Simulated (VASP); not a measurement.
Wanted: the native input for a VASP 6.6.1 run.

| Quantity | Value |
| --- | --- |
| Task | single point |
| Functional | PBE |
| Potentials or basis | VASP PAW PBE potentials, release 64 (Sr_sv, Bi_d, As) |
| Cutoff | 520 eV |
| k mesh | 5 × 5 × 5 |
| Occupations | fermi-dirac, width 0.05 eV |
| Spin | no spin polarisation |
| Further INCAR settings | ALGO = Normal; EDIFF = 1e-07; NBANDS = 33 |

The structure of Sr3BiAs lies in POSCAR:

```
Sr3BiAs
1.0
    5.8800000000      0.0000000000      0.0000000000
    0.0000000000      5.8800000000      0.0000000000
    0.0000000000      0.0000000000      5.8800000000
Sr Bi As
3 1 1
Direct
    0.9813607200      0.5229790300      0.4620718000
    0.4427986800      0.0676109300      0.4660709600
    0.4622818900      0.4672515400      0.0878111200
    0.1166940100      0.9904411900      0.9848706500
    0.4968647100      0.4517173000      0.4991754600
```

The cell comes from a database or a generator and needn't be the stable form of this composition.

The cell isn't the ideal one: all atoms moved at random, sigma 0.4 Å a component.

One way to write it, as run:

INCAR

```
ALGO = Normal ; EDIFF = 1E-7
ENCUT = 520 ; GGA = PE
ISIF = 2 ; ISMEAR = -1
LASPH = T ; LCHARG = F
LREAL = F ; LWAVE = F
NBANDS = 33 ; NELM = 80
PREC = Accurate ; SIGMA = 0.05
```

KPOINTS

```
k-points
0
Gamma
  5 5 5
```

Potentials or basis: VASP PAW PBE potentials, release 64 (Sr_sv, Bi_d, As).

Run with:

```console
$ cat potpaw_PBE.64/Sr_sv/POTCAR potpaw_PBE.64/Bi_d/POTCAR potpaw_PBE.64/As/POTCAR > POTCAR
$ mpirun -np 1 vasp_std > vasp.out
```

Results of the run:

* Pressure: 7.9 GPa
* Largest force: 9.639 eV/Å
* Band gap on the k mesh: 0.34 eV, indirect (least direct gap 0.45 eV)

Caveat: spin-orbit coupling is left out, which as a rule narrows the gap of such compounds by several tenths of an eV; an odd mesh through Γ misses points on the zone boundary, where band edges often lie; forces of over 1 eV/Å show positions far from the minimum, so gaps and moduli don't describe the material at rest.

Run time: 6.1 min on 1 thread of Intel(R) Xeon(R) Platinum 8375C CPU @ 2.90GHz (Ice Lake), with other jobs on the host, peak memory 0.6 GiB.
